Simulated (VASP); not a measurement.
# MgAl2C2 in VASP: a series of runs

MgAl2C2 is run at these levels: PBEsol; tasks: single point, molecular dynamics.

Program: VASP 6.6.1. These are calculated values, not measurements. Logs are shortened: lines on timing, memory, paths and dates and some standing lists are left out, and cuts for length are marked.

## (1) The cell of the first run

The typed cell holds 10 atoms: a = 6.754 Å, b = 3.377 Å, c = 5.817 Å, α = 90.00°, β = 90.00°, γ = 120.00°.

## (2) Single point, PBEsol

INCAR reads:

```
PREC = Accurate
ENCUT = 520
EDIFF = 1E-6
ISMEAR = 0
SIGMA = 0.01
LREAL = F
LASPH = T
NELM = 120
ALGO = Normal
ISIF = 2
LWAVE = F
LCHARG = F
GGA = PS
NBANDS = 27
GGA_COMPAT = F
```

KPOINTS reads:

```
regular mesh
0
Gamma
  3 3 1
```

POSCAR reads:

```
MgAl2C2
1.0
    6.7540000000      0.0000000000      0.0000000000
   -1.6885000000      2.9245680000      0.0000000000
    0.0000000000      0.0000000000      5.8170000000
Mg Al C
2 4 4
Direct
    0.0009923191      0.0055173961     -0.0012176380
    0.5011785244     -0.0009050909      0.0038688327
    0.1645692466      0.6653317687      0.3719869348
    0.3312257022      0.3339966792      0.6278476878
    0.6696641924      0.6690837758      0.3672492694
    0.8335267772      0.3321177692      0.6294299467
    0.1656172897      0.6578366446      0.7321655493
    0.3285781749      0.3197607305      0.2724987107
    0.6631415555      0.6664009864      0.7302566615
    0.8358380578      0.3307049109      0.2670097989
```

Potentials or basis: VASP PAW PBE potentials, release 64 (Mg, Al, C).

Started as:

```
> cat potpaw_PBE.64/Mg/POTCAR potpaw_PBE.64/Al/POTCAR potpaw_PBE.64/C/POTCAR > POTCAR
> mpirun -np 1 vasp_std > vasp.out
```

OUTCAR:

```text
PREC = Accurate
   ENCUT = 520
   EDIFF = 1E-6
   ISMEAR = 0
   LREAL = F
   LASPH = T
   NELM = 120
   ISIF = 2
   GGA = PS

 ion  position               nearest neighbor table
   1  0.001  0.006  0.999-   7 2.46  10 2.47   8 2.49   7 2.52  10 2.52   9 2.52   5 2.89   6 2.89
                             4 2.90   3 2.90   6 2.91   3 2.92   2 3.37   2 3.37   2 3.39   2 3.39
   2  0.501  0.999  0.004-  10 2.48   9 2.49   8 2.50   9 2.52   7 2.52   8 2.53   5 2.88   5 2.88
                             3 2.91   6 2.92   4 2.93   4 2.95   1 3.37   1 3.37   1 3.39   1 3.39
   3  0.165  0.665  0.372-   8 2.00  10 2.02   8 2.05   7 2.10   6 2.45   4 2.45   4 2.46   1 2.90
                             2 2.91   1 2.92   5 3.35   5 3.35
   4  0.331  0.334  0.628-   7 2.01   9 2.03   8 2.07   7 2.07   3 2.45   3 2.46   5 2.49   1 2.90
                             2 2.93   2 2.95   6 3.36
   5  0.670  0.669  0.367-  10 2.02  10 2.05   8 2.07   9 2.11   6 2.47   6 2.47   4 2.49   2 2.88
                             2 2.88   1 2.89   3 3.35   3 3.35
   6  0.834  0.332  0.629-   7 2.03   9 2.03   9 2.06  10 2.11   3 2.45   5 2.47   5 2.47   1 2.89
                             1 2.91   2 2.92   4 3.36
   7  0.166  0.658  0.732-   4 2.01   6 2.03   4 2.07   3 2.10   1 2.46   1 2.52   2 2.52
   8  0.329  0.320  0.272-   3 2.00   3 2.05   4 2.07   5 2.07   1 2.49   2 2.50   2 2.53
   9  0.663  0.666  0.730-   4 2.03   6 2.03   6 2.06   5 2.11   2 2.49   2 2.52   1 2.52
  10  0.836  0.331  0.267-   3 2.02   5 2.02   5 2.05   6 2.11   1 2.47   2 2.48   1 2.52

  Warning from LATTYP: Monoclinic adjustment (A1->A3, A2->A1, A3->A2)!
  LATTYP: Found a simple orthorhombic cell.
 ALAT       =     3.3770001831
 B/A-ratio  =     1.7225347008
 C/A-ratio  =     1.7320507450

  Lattice vectors:

 A1 = (  -1.6885000000,   2.9245680000,   0.0000000000)
 A2 = (   0.0000000000,   0.0000000000,   5.8170000000)
 A3 = (   5.0655000000,   2.9245680000,   0.0000000000)

Analysis of symmetry for initial positions (statically):
=====================================================================
 Subroutine PRICEL returns:
 Original cell was already a primitive cell.

 Routine SETGRP: Setting up the symmetry group for a
 simple orthorhombic supercell.

 Subroutine GETGRP returns: Found  1 space group operations
 (whereof  1 operations were pure point group operations)
 out of a pool of  8 trial point group operations.

The static configuration has the point symmetry C_1 .

Analysis of symmetry for dynamics (positions and initial velocities):
=====================================================================
 Subroutine PRICEL returns:
 Original cell was already a primitive cell.

 Routine SETGRP: Setting up the symmetry group for a
 simple orthorhombic supercell.

 Subroutine GETGRP returns: Found  1 space group operations
 (whereof  1 operations were pure point group operations)
 out of a pool of  8 trial point group operations.

The dynamic configuration has the point symmetry C_1 .

 Subroutine INISYM returns: Found  1 space group operations
 (whereof  1 operations are pure point group operations),
 and found     1 'primitive' translations

----------------------------------------------------------------------------------------

                                     Primitive cell

  volume of cell :     114.9005

  direct lattice vectors                    reciprocal lattice vectors
     6.754000000  0.000000000  0.000000000     0.148060409  0.085482711  0.000000000
    -1.688500000  2.924568000  0.000000000     0.000000000  0.341930842  0.000000000
     0.000000000  0.000000000  5.817000000     0.000000000  0.000000000  0.171909919

  length of vectors
     6.754000000  3.377000183  5.817000000     0.170965430  0.341930842  0.171909919

  position of ions in fractional coordinates (direct lattice)
     0.000992319  0.005517396  0.998782362
     0.501178524  0.999094909  0.003868833
     0.164569247  0.665331769  0.371986935
     0.331225702  0.333996679  0.627847688
     0.669664192  0.669083776  0.367249269
     0.833526777  0.332117769  0.629429947
     0.165617290  0.657836645  0.732165549
     0.328578175  0.319760731  0.272498711
     0.663141555  0.666400986  0.730256662
     0.835838058  0.330704911  0.267009799

  ion indices of the primitive-cell ions
   primitive index   ion index
                 1           1
                 2           2
                 3           3
                 4           4
                 5           5
                 6           6
                 7           7
                 8           8
                 9           9
                10          10

----------------------------------------------------------------------------------------

 KPOINTS: regular mesh

Automatic generation of k-mesh.
 Grid dimensions read from file:
 generate k-points for:    3    3    1

 Generating k-lattice:

  Cartesian coordinates                     Fractional coordinates (reciprocal lattice)
     0.049353470  0.028494237  0.000000000     0.333333333  0.000000000  0.000000000
     0.000000000  0.113976947  0.000000000     0.000000000  0.333333333  0.000000000
     0.000000000  0.000000000  0.171909919     0.000000000  0.000000000  1.000000000

  Length of vectors
     0.056988477  0.113976947  0.171909919

  Shift w.r.t. Gamma in fractional coordinates (k-lattice)
     0.000000000  0.000000000  0.000000000

 Subroutine IBZKPT returns following result:
 ===========================================

 Found      5 irreducible k-points:

 Following reciprocal coordinates:
            Coordinates               Weight
  0.000000  0.000000  0.000000      1.000000
  0.333333  0.000000  0.000000      2.000000
  0.000000  0.333333  0.000000      2.000000
  0.333333  0.333333  0.000000      2.000000
 -0.333333  0.333333  0.000000      2.000000
   k-points           NKPTS =      5   k-points in BZ     NKDIM =      5   number of bands    NBANDS=     27
   number of dos      NEDOS =    301   number of ions     NIONS =     10
   total plane-waves  NPLWV =  67200
   dimension x,y,z NGX =    50 NGY =   28 NGZ =   48
   dimension x,y,z NGXF=   100 NGYF=   56 NGZF=   96
   ions per type =               2   4   4
   NGX,Y,Z   is equivalent  to a cutoff of  12.31, 13.78, 13.72 a.u.
   NGXF,Y,Z  is equivalent  to a cutoff of  24.61, 27.57, 27.44 a.u.
 SYSTEM =  unknown system
   PREC   = accura    normal or accurate (medium, high low for compatibility)
   ISTART =      0    job   : 0-new  1-cont  2-samecut
   ICHARG =      2    charge: 1-file 2-atom 10-const
   ISPIN  =      1    spin polarized calculation?
   LNONCOLLINEAR =      F non collinear calculations
   LSORBIT =      F    spin-orbit coupling
   LASPH  =      T    aspherical Exc in radial PAW
   ENCUT  =  520.0 eV  38.22 Ry    6.18 a.u.  12.56  6.28 10.82*2*pi/ulx,y,z
   NELM   =    120;   NELMIN=  2; NELMDL= -5     # of ELM steps
   EDIFF  = 0.1E-05   stopping-criterion for ELM
   LREAL  =      F    real-space projection
   EDIFFG = 0.1E-04   stopping-criterion for IOM
   NSW    =      0    number of steps for IOM
   IBRION =     -1    ionic relax: 0-MD 1-quasi-New 2-CG
   NFREE  =      0    steps in history (QN), initial steepest desc. (CG)
   ISIF   =      2    stress and relaxation
   ISYM   =      2    0-nonsym 1-usesym 2-fastsym
   POTIM  = 0.5000    time-step for ionic-motion
   TEBEG  =    0.0;   TEEND  =   0.0 temperature during run
   PSTRESS=    0.0 pullay stress
   NELECT =      32.0000    total number of electrons
   NUPDOWN=      -1.0000    fix difference up-down
   EMIN   =  10.00;   EMAX   =-10.00  energy-range for DOS
   EFERMI =   0.00;   METHOD = LEGACY
   ISMEAR =     0;   SIGMA  =   0.01  broadening in eV -4-tet -1-fermi 0-gaus
   EFERMI_NEDOS =   21; number of points for ismear=-14 and -15
   IALGO  =     38    algorithm
   IMIX   =      4    mixing-type and parameters
     AMIX     =   0.40;   BMIX     =  1.00
     AMIX_MAG =   1.60;   BMIX_MAG =  1.00
  volume/ion in A,a.u.               =      11.49        77.54
  Fermi-wavevector in a.u.,A,eV,Ry     =   1.069098  2.020302 15.551060  1.142971
  Thomas-Fermi vector in A             =   2.204767
   LORBIT       =      0    0 simple, 1 ext, 2 COOP (PROOUT), +10 PAW based schemes
   GGA     = PS    functional components
   LHFCALC =     F    Hartree Fock is set to
   AEXX    =    0.0000 exact exchange contribution
   IVDW    =     0    specifies the selected vdW correction
   LEPSILON=     F    determine dielectric tensor
   LRPA    =     F    only Hartree local field effects (RPA)
 non-spin polarized calculation
 Gauss-broadening in eV      SIGMA  =   0.01
  energy-cutoff  :      520.00
  volume of cell :      114.90
 maximum number of plane-waves:      3129
 NGX is ok and might be reduce to    50
   NGX = 25   NGY = 13   NGZ = 21

 number of electron      32.0000000 magnetization

 Free energy of the ion-electron system (eV)
  ---------------------------------------------------
  ext. energy  EPLUGINS =         0.00000000
  ---------------------------------------------------
  free energy    TOTEN  =       -58.86381191 eV

  energy without entropy =      -58.86381191  energy(sigma->0) =      -58.86381191

 E-fermi :   6.6153     XC(G=0): -10.8293

 val. band max:        6.5481816302   @ k =   0.0000   0.0000   0.0000
 cond. band min:       8.4071705894   @ k =   0.0000   0.0000   0.0000
 fundamental gap:      1.8589889591
 Fermi energy:         6.6152909605

 k-point     1 :       0.0000    0.0000    0.0000
  band No.  band energies     occupation
      1      -6.7961      2.00000
      2      -4.2813      2.00000
      3      -4.0506      2.00000
      4      -3.3194      2.00000
      5       0.1173      2.00000
      6       0.3948      2.00000
[... 19 lines left out ...]
     26      13.9514      0.00000
     27      14.3829      0.00000
[... 91 lines left out ...]
 k-point     5 :      -0.3333    0.3333    0.0000
  band No.  band energies     occupation
      1      -5.6801      2.00000
      2      -3.5449      2.00000
      3      -3.4572      2.00000
      4      -3.3424      2.00000
      5       0.9238      2.00000
      6       1.3080      2.00000
[... 19 lines left out ...]
     26      14.2248      0.00000
     27      14.3937      0.00000

------------------------ aborting loop because EDIFF is reached ----------------------------------------

  FORCE on cell =-STRESS in cart. coord.  units (eV):
  Direction    XX          YY          ZZ          XY          YZ          ZX
  --------------------------------------------------------------------------------------
  -------------------------------------------------------------------------------------
  Total        2.1106092      3.5605362     -5.1792038     -0.7658883     -0.0163805      0.4671880
  in kB       29.4304266     49.6482733    -72.2190444    -10.6795801     -0.2284102      6.5144905
  external PRESSURE =       2.2865519 kB  Pullay stress =       0.0000000 kB

 VOLUME and BASIS-vectors are now :
 -----------------------------------------------------------------------------
  energy-cutoff  :      520.00
  volume of cell :      114.90
      direct lattice vectors                 reciprocal lattice vectors
     6.754000000  0.000000000  0.000000000     0.148060409  0.085482711  0.000000000
    -1.688500000  2.924568000  0.000000000     0.000000000  0.341930842  0.000000000
     0.000000000  0.000000000  5.817000000     0.000000000  0.000000000  0.171909919

 POSITION                                       TOTAL-FORCE (eV/Angst)
 -----------------------------------------------------------------------------------
     -0.00261      0.01614      5.80992         0.080560     -0.025107     -0.016205
      1.69799      2.92192      0.02250        -0.104343     -0.033875     -0.216940
     -0.01191      1.94581      2.16385         0.304549     -0.131145     -2.327491
      1.67314      0.97680      3.65219         0.354516     -0.214051      2.398423
      3.39316      1.95678      2.13629        -0.198186     -0.335453     -1.917396
      5.06886      0.97130      3.66139        -0.352202     -0.079169      2.392141
      0.00782      1.92389      4.25901        -0.140838      0.325475     -0.559655
      1.67930      0.93516      1.58513         0.106965      0.465747      0.266477
      3.35364      1.94893      4.24790         0.364359      0.014894     -0.549171
      5.08686      0.96717      1.55320        -0.415381      0.012683      0.529816
 -----------------------------------------------------------------------------------
    total drift:                               -0.000050     -0.000027      0.000214

  FREE ENERGIE OF THE ION-ELECTRON SYSTEM (eV)
  ---------------------------------------------------
  free  energy   TOTEN  =       -58.8638119138 eV

  energy  without entropy=      -58.8638119138  energy(sigma->0) =      -58.86381191
```

Wall time 18 s (1 thread of Intel Xeon Platinum 8488C (Sapphire Rapids), shared host); peak memory 0.23 GiB.

Results:

```
Free energy            : -58.8638 eV
Pressure               : 0.2 GPa
Largest force          : 2.434 eV/Å
Band gap on the k mesh : 1.86 eV
```

Forces in eV/Å, atoms in the order of the input:
```
Mg   0.081 -0.025 -0.016
Mg  -0.104 -0.034 -0.217
Al   0.305 -0.131 -2.327
Al   0.355 -0.214  2.398
Al  -0.198 -0.335 -1.917
Al  -0.352 -0.079  2.392
C   -0.141  0.325 -0.560
C    0.107  0.466  0.266
C    0.364  0.015 -0.549
C   -0.415  0.013  0.530
```

Caveat: the k points lie up to 1.08 Å⁻¹ apart; the PAW data sets were made with another functional, which shifts forces and pressure a little; an odd mesh through Γ misses points on the zone boundary, where band edges can lie.

## (3) Single point, PBEsol

INCAR reads:

```
  PREC = Accurate
  ENCUT = 520
  EDIFF = 1E-6
  ISMEAR = 0
  SIGMA = 0.01
  LREAL = F
  LASPH = T
  NELM = 120
  ALGO = Normal
  ISIF = 2
  LWAVE = F
  LCHARG = F
  GGA = PS
  NBANDS = 27
  GGA_COMPAT = F
```

KPOINTS reads:

```
Automatic mesh
0
Gamma
  3 3 1
```

POSCAR reads:

```
MgAl2C2
1.0
    6.7540000000      0.0000000000      0.0000000000
   -1.6885000000      2.9245680000      0.0000000000
    0.0000000000      0.0000000000      5.8170000000
Mg Al C
2 4 4
Direct
    0.0024264383      0.0116157326     -0.0032650851
    0.5026454201      0.0002571320      0.0037629362
    0.1631575449      0.6621771147      0.3589733540
    0.3288786198      0.3315932473      0.6410146123
    0.6711972304      0.6695949624      0.3531389032
    0.8330959825      0.3309702493      0.6426529139
    0.1646693217      0.6515259690      0.7270343820
    0.3284288719      0.3161827661      0.2805899948
    0.6617129774      0.6628596087      0.7235795083
    0.8371248640      0.3308998115      0.2742714458
```

Potentials or basis: VASP PAW PBE potentials, release 64 (Mg, Al, C).

Started as:

```
> cat potpaw_PBE.64/Mg/POTCAR potpaw_PBE.64/Al/POTCAR potpaw_PBE.64/C/POTCAR > POTCAR
> mpirun -np 1 vasp_std > vasp.out
```

It took 17 s on 1 thread of Intel Xeon Platinum 8488C (Sapphire Rapids), shared host; peak memory 0.23 GiB.

The run converged. Its results:

```yaml
Free_energy: -59.2922 eV
Pressure: 0.5 GPa
Largest_force: 1.057 eV/Å
Band_gap_on_the_k_mesh: 1.98 eV
```

Forces in eV/Å, atoms in the order of the input:
```
Mg   0.105 -0.086  0.063
Mg  -0.160 -0.057 -0.236
Al   0.546 -0.095 -0.742
Al   0.662 -0.372  0.735
Al  -0.322 -0.461 -0.262
Al  -0.419 -0.131  0.813
C   -0.335  0.557  0.166
C    0.102  0.615 -0.480
C    0.418  0.087  0.209
C   -0.597 -0.056 -0.267
```

Stress tensor (GPa, compression positive):
```
 3.28 -0.95  0.74
-0.95  4.91  0.13
 0.74  0.13 -6.83
```

Levels at points of the mesh, in eV from the valence-band top:
```
           k point  band 14  band 15  band 16  band 17  band 18  band 19
(0.00, 0.00, 0.00)    -0.32    -0.07    -0.05     1.98     3.39     4.47
```

Caveat: the k points lie up to 1.08 Å⁻¹ apart; the PAW data sets were made with another functional, which shifts forces and pressure a little; an odd mesh through Γ misses points on the zone boundary, where band edges can lie.

[end of part 1 of 2]
